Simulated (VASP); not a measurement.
# NaMgCu2O3 (Pm) in VASP: reference runs

How does NaMgCu2O3 come out in PBE? The cell is run as given and disturbed.

Program: VASP 6.6.1. These are calculated values, not measurements. Logs are shortened: lines on timing, memory, paths and dates and some standing lists are left out, and cuts for length are marked.

**1. The structure**

Symmetry: Pm, No. 6, monoclinic system. Conventional cell: a = 5.335 Å, b = 2.998 Å, c = 5.760 Å, α = 90.00°, β = 114.26°, γ = 90.00°. Cu (site symmetry m) is surrounded by 2 O at 1.84 to 1.91 Å. Cu (site symmetry m) has 3 O at 1.82 to 2.02 Å as nearest neighbours. Around Mg (site symmetry m) lie 6 O at 2.09 to 2.33 Å. Around Na (site symmetry m) lie 4 O at 2.37 to 2.42 Å and 1 Mg at 2.65 Å. Around O (site symmetry m) lie 2 Cu at 1.84 to 2.02 Å. O (site symmetry m) is surrounded by 2 Cu at 1.91 to 1.94 Å and 2 Mg at 2.14 Å. O (site symmetry m) has 1 Cu at 1.82 Å as nearest neighbours.

The cell comes from a database or a generator and needn't be the stable form of this composition.

**2. Single point, PBE**

INCAR reads:

```
SYSTEM = NaMgCu2O3
PREC = Accurate ; ENCUT = 520
EDIFF = 1E-7 ; ISMEAR = -1
SIGMA = 0.05 ; LREAL = .False.
LASPH = .True. ; NELM = 100
ALGO = Normal ; ISIF = 2
LWAVE = .False. ; LCHARG = .False.
GGA = PE ; NBANDS = 34
```

KPOINTS reads:

```
regular mesh
0
Gamma
  6 9 5
  0 0 0
```

POSCAR reads:

```
NaMgCu2O3
1.0
    5.3350994985      0.0000000000      0.0000000000
    0.0000000000      2.9983024700      0.0000000000
   -2.3669655579      0.0000000000      5.2517378773
Cu Mg Na O
2 1 1 3
Direct
    0.4062510200      0.0000000000      0.8018615200
    0.6674834800      0.0000000000      0.3035236700
    0.1046227900      0.5000000000      0.2673564900
    0.9185571900      0.5000000000      0.7644849200
    0.7766030600      0.0000000000      0.0060977800
    0.0610523300      0.0000000000      0.5127087400
    0.2945971500      0.0000000000      0.1445629000
```

Potentials or basis: VASP PAW PBE potentials, release 64 (Cu, Mg, Na_pv, O).

Started as:

```sh
$ cat potpaw_PBE.64/Cu/POTCAR potpaw_PBE.64/Mg/POTCAR potpaw_PBE.64/Na_pv/POTCAR potpaw_PBE.64/O/POTCAR > POTCAR
$ mpirun -np 1 vasp_std > vasp.out
```

OUTCAR:

```text
SYSTEM = NaMgCu2O3
   PREC = Accurate
   ENCUT = 520
   EDIFF = 1E-7
   ISMEAR = -1
   LREAL = .False.
   LASPH = .True.
   NELM = 100
   ISIF = 2
   GGA = PE

 ion  position               nearest neighbor table
   1  0.406  0.000  0.802-   5 1.84   6 1.91   7 2.28   2 2.64   3 3.20   3 3.20
   2  0.667  0.000  0.304-   7 1.82   6 1.94   5 2.02   1 2.64   3 2.85   3 2.85
   3  0.105  0.500  0.267-   7 2.09   7 2.09   6 2.14   6 2.14   5 2.33   5 2.33   4 2.65   2 2.85
                             2 2.85   1 3.20   1 3.20
   4  0.919  0.500  0.764-   5 2.37   5 2.37   3 2.65
   5  0.777  0.000  0.006-   1 1.84   2 2.02   3 2.33   3 2.33   4 2.37   4 2.37
   6  0.061  0.000  0.513-   1 1.91   2 1.94   3 2.14   3 2.14
   7  0.295  0.000  0.145-   2 1.82   3 2.09   3 2.09   1 2.28

  LATTYP: Found a simple monoclinic cell.
 ALAT       =     5.3350994985
 B/A-ratio  =     0.5619956049
 C/A-ratio  =     1.0797348294
 COS(beta)  =    -0.4108963698

  Lattice vectors:

 A1 = (   5.3350994985,   0.0000000000,   0.0000000000)
 A2 = (   0.0000000000,   2.9983024700,   0.0000000000)
 A3 = (  -2.3669655579,   0.0000000000,   5.2517378773)

Analysis of symmetry for initial positions (statically):
=====================================================================
 Subroutine PRICEL returns:
 Original cell was already a primitive cell.

 Routine SETGRP: Setting up the symmetry group for a
 simple monoclinic supercell.

 Subroutine GETGRP returns: Found  2 space group operations
 (whereof  2 operations were pure point group operations)
 out of a pool of  4 trial point group operations.

The static configuration has the point symmetry C_1h.

Analysis of symmetry for dynamics (positions and initial velocities):
=====================================================================
 Subroutine PRICEL returns:
 Original cell was already a primitive cell.

 Routine SETGRP: Setting up the symmetry group for a
 simple monoclinic supercell.

 Subroutine GETGRP returns: Found  2 space group operations
 (whereof  2 operations were pure point group operations)
 out of a pool of  4 trial point group operations.

The dynamic configuration has the point symmetry C_1h.

 Subroutine INISYM returns: Found  2 space group operations
 (whereof  2 operations are pure point group operations),
 and found     1 'primitive' translations

----------------------------------------------------------------------------------------

                                     Primitive cell

  volume of cell :      84.0081

  direct lattice vectors                    reciprocal lattice vectors
     5.335099498  0.000000000  0.000000000     0.187437929  0.000000000  0.084478535
     0.000000000  2.998302470  0.000000000     0.000000000  0.333522055  0.000000000
    -2.366965558  0.000000000  5.251737877     0.000000000  0.000000000  0.190413159

  length of vectors
     5.335099498  2.998302470  5.760492747     0.205595720  0.333522055  0.190413159

  position of ions in fractional coordinates (direct lattice)
     0.406251020  0.000000000  0.801861520
     0.667483480  0.000000000  0.303523670
     0.104622790  0.500000000  0.267356490
     0.918557190  0.500000000  0.764484920
     0.776603060  0.000000000  0.006097780
     0.061052330  0.000000000  0.512708740
     0.294597150  0.000000000  0.144562900

  ion indices of the primitive-cell ions
   primitive index   ion index
                 1           1
                 2           2
                 3           3
                 4           4
                 5           5
                 6           6
                 7           7

----------------------------------------------------------------------------------------

 KPOINTS: regular mesh

Automatic generation of k-mesh.
 Grid dimensions read from file:
 generate k-points for:    6    9    5

 Generating k-lattice:

  Cartesian coordinates                     Fractional coordinates (reciprocal lattice)
     0.031239655  0.000000000  0.014079756     0.166666667  0.000000000  0.000000000
     0.000000000  0.037058006  0.000000000     0.000000000  0.111111111  0.000000000
     0.000000000  0.000000000  0.038082632     0.000000000  0.000000000  0.200000000

  Length of vectors
     0.034265953  0.037058006  0.038082632

  Shift w.r.t. Gamma in fractional coordinates (k-lattice)
     0.000000000  0.000000000  0.000000000

 Subroutine IBZKPT returns following result:
 ===========================================

 Found     80 irreducible k-points:

 Following reciprocal coordinates:
            Coordinates               Weight
  0.000000  0.000000  0.000000      1.000000
  0.166667  0.000000  0.000000      2.000000
  0.333333  0.000000  0.000000      2.000000
  0.500000  0.000000  0.000000      1.000000
  0.000000  0.111111  0.000000      2.000000
  0.166667  0.111111  0.000000      4.000000
[... 16 lines left out ...]
  0.333333  0.000000  0.200000      2.000000
  0.500000  0.000000  0.200000      2.000000
 [... further k-points ...]
   k-points           NKPTS =     80   k-points in BZ     NKDIM =     80   number of bands    NBANDS=     34
   number of dos      NEDOS =    301   number of ions     NIONS =      7
   total plane-waves  NPLWV =  46080
   dimension x,y,z NGX =    40 NGY =   24 NGZ =   48
   dimension x,y,z NGXF=    80 NGYF=   48 NGZF=   96
   ions per type =               2   1   1   3
   NGX,Y,Z   is equivalent  to a cutoff of  12.46, 13.31, 13.85 a.u.
   NGXF,Y,Z  is equivalent  to a cutoff of  24.93, 26.61, 27.71 a.u.
 SYSTEM =  NaMgCu2O3
   PREC   = accura    normal or accurate (medium, high low for compatibility)
   ISTART =      0    job   : 0-new  1-cont  2-samecut
   ICHARG =      2    charge: 1-file 2-atom 10-const
   ISPIN  =      1    spin polarized calculation?
   LNONCOLLINEAR =      F non collinear calculations
   LSORBIT =      F    spin-orbit coupling
   LASPH  =      T    aspherical Exc in radial PAW
   ENCUT  =  520.0 eV  38.22 Ry    6.18 a.u.   9.92  5.57 10.71*2*pi/ulx,y,z
   NELM   =    100;   NELMIN=  2; NELMDL= -5     # of ELM steps
   EDIFF  = 0.1E-06   stopping-criterion for ELM
   LREAL  =      F    real-space projection
   EDIFFG = 0.1E-05   stopping-criterion for IOM
   NSW    =      0    number of steps for IOM
   IBRION =     -1    ionic relax: 0-MD 1-quasi-New 2-CG
   NFREE  =      0    steps in history (QN), initial steepest desc. (CG)
   ISIF   =      2    stress and relaxation
   ISYM   =      2    0-nonsym 1-usesym 2-fastsym
   POTIM  = 0.5000    time-step for ionic-motion
   TEBEG  =    0.0;   TEEND  =   0.0 temperature during run
   PSTRESS=    0.0 pullay stress
   NELECT =      49.0000    total number of electrons
   NUPDOWN=      -1.0000    fix difference up-down
   EMIN   =  10.00;   EMAX   =-10.00  energy-range for DOS
   EFERMI =   0.00;   METHOD = LEGACY
   ISMEAR =    -1;   SIGMA  =   0.05  broadening in eV -4-tet -1-fermi 0-gaus
   EFERMI_NEDOS =   21; number of points for ismear=-14 and -15
   IALGO  =     38    algorithm
   IMIX   =      4    mixing-type and parameters
     AMIX     =   0.40;   BMIX     =  1.00
     AMIX_MAG =   1.60;   BMIX_MAG =  1.00
  volume/ion in A,a.u.               =      12.00        80.99
  Fermi-wavevector in a.u.,A,eV,Ry     =   1.367833  2.584830 25.456066  1.870968
  Thomas-Fermi vector in A             =   2.493851
   LORBIT       =      0    0 simple, 1 ext, 2 COOP (PROOUT), +10 PAW based schemes
   GGA     = PE    functional components
   LHFCALC =     F    Hartree Fock is set to
   AEXX    =    0.0000 exact exchange contribution
   IVDW    =     0    specifies the selected vdW correction
   LEPSILON=     F    determine dielectric tensor
   LRPA    =     F    only Hartree local field effects (RPA)
 non-spin polarized calculation
  energy-cutoff  :      520.00
  volume of cell :       84.01
 maximum number of plane-waves:      2280
   NGX = 19   NGY = 11   NGZ = 21

 number of electron      49.0000008 magnetization

 Free energy of the ion-electron system (eV)
  ---------------------------------------------------
  ext. energy  EPLUGINS =         0.00000000
  ---------------------------------------------------
  free energy    TOTEN  =       -33.10585351 eV

  energy without entropy =      -33.07677852  energy(sigma->0) =      -33.09131602

 E-fermi :   3.4836     XC(G=0): -10.4551

 val. band max:        3.4798054531   @ k =   0.5000   0.2222   0.4000
 cond. band min:       3.4859189288   @ k =  -0.3333   0.2222   0.2000
 fundamental gap:      0.0061134757
 Fermi energy:         3.4836330114

 k-point     1 :       0.0000    0.0000    0.0000
  band No.  band energies     occupation
      1     -19.4544      2.00000
      2     -19.3643      2.00000
      3     -19.2868      2.00000
      4     -14.9165      2.00000
      5     -14.0497      2.00000
      6     -13.7409      2.00000
[... 26 lines left out ...]
     33      15.3534      0.00000
     34      16.6570      0.00000

 k-point     2 :       0.1667    0.0000    0.0000
  band No.  band energies     occupation
      1     -19.4545      2.00000
      2     -19.3649      2.00000
      3     -19.2868      2.00000
      4     -14.8622      2.00000
      5     -14.0760      2.00000
      6     -13.7840      2.00000
[... 26 lines left out ...]
     33      15.1017      0.00000
     34      15.7996      0.00000

 k-point     3 :       0.3333    0.0000    0.0000
  band No.  band energies     occupation
      1     -19.4548      2.00000
      2     -19.3661      2.00000
      3     -19.2868      2.00000
      4     -14.7339      2.00000
      5     -14.1159      2.00000
      6     -13.9034      2.00000
[... 26 lines left out ...]
     33      14.6177      0.00000
     34      15.6767      0.00000
[... 704 lines left out ...]
 k-point    23 :       0.3333    0.0000    0.2000
  band No.  band energies     occupation
      1     -19.4554      2.00000
      2     -19.3667      2.00000
      3     -19.2868      2.00000
      4     -14.6564      2.00000
      5     -14.1931      2.00000
      6     -13.9123      2.00000
[... 26 lines left out ...]
     33      14.9533      0.00000
     34      15.6815      0.00000

 k-point    24 :       0.5000    0.0000    0.2000
  band No.  band energies     occupation
      1     -19.4551      2.00000
      2     -19.3674      2.00000
      3     -19.2868      2.00000
      4     -14.6569      2.00000
      5     -14.1328      2.00000
      6     -13.9731      2.00000
[... 26 lines left out ...]
     33      15.0626      0.00000
     34      15.7526      0.00000

 [... further k-points ...]

------------------------ aborting loop because EDIFF is reached ----------------------------------------

  FORCE on cell =-STRESS in cart. coord.  units (eV):
  Direction    XX          YY          ZZ          XY          YZ          ZX
  --------------------------------------------------------------------------------------
  -------------------------------------------------------------------------------------
  Total        0.4460101      0.1633443      0.5063922      0.0000000      0.0000000      0.0488646
  in kB        8.5061744      3.1152552      9.6577644      0.0000000      0.0000000      0.9319323
  external PRESSURE =       7.0930647 kB  Pullay stress =       0.0000000 kB

 VOLUME and BASIS-vectors are now :
 -----------------------------------------------------------------------------
  energy-cutoff  :      520.00
  volume of cell :       84.01
      direct lattice vectors                 reciprocal lattice vectors
     5.335099498  0.000000000  0.000000000     0.187437929  0.000000000  0.084478535
     0.000000000  2.998302470  0.000000000     0.000000000  0.333522055  0.000000000
    -2.366965558  0.000000000  5.251737877     0.000000000  0.000000000  0.190413159

 POSITION                                       TOTAL-FORCE (eV/Angst)
 -----------------------------------------------------------------------------------
      0.26941      0.00000      4.21117         0.002740      0.000000     -0.083252
      2.84266      0.00000      1.59403         0.069379      0.000000      0.002603
     -0.07465      1.49915      1.40409        -0.007389      0.000000     -0.025582
      3.09108      1.49915      4.01487         0.037936      0.000000      0.031285
      4.12882      0.00000      0.03202         0.062906      0.000000      0.127397
     -0.88784      0.00000      2.69261        -0.007799      0.000000      0.059322
      1.22953      0.00000      0.75921        -0.157774      0.000000     -0.111773
 -----------------------------------------------------------------------------------
    total drift:                                0.000240     -0.000000      0.000027

  FREE ENERGIE OF THE ION-ELECTRON SYSTEM (eV)
  ---------------------------------------------------
  free  energy   TOTEN  =       -33.1058535141 eV

  energy  without entropy=      -33.0767785240  energy(sigma->0) =      -33.09131602
```

Run time: 2 min. Hardware: 1 thread of Intel Xeon 6975P-C (Granite Rapids), shared host; peak memory 0.35 GiB.

What came out:

```
Free energy            : -33.1059 eV
Pressure               : 0.7 GPa
Largest force          : 0.193 eV/Å
Band gap on the k mesh : none (metal or under the smearing width)
```

Forces in eV/Å, atoms in the order of the input:
```
Cu   0.003  0.000 -0.083
Cu   0.069  0.000  0.003
Mg  -0.007  0.000 -0.026
Na   0.038  0.000  0.031
O    0.063  0.000  0.127
O   -0.008  0.000  0.059
O   -0.158  0.000 -0.112
```

Caveat: an odd number of electrons without spin polarisation forces a metal; a magnetic or distorted state may lie lower; the run has no spin polarisation; semilocal functionals often make such compounds metallic where correlation or magnetic order opens a gap, which also shifts bond lengths.

(Part 1 of 2 ends here.)
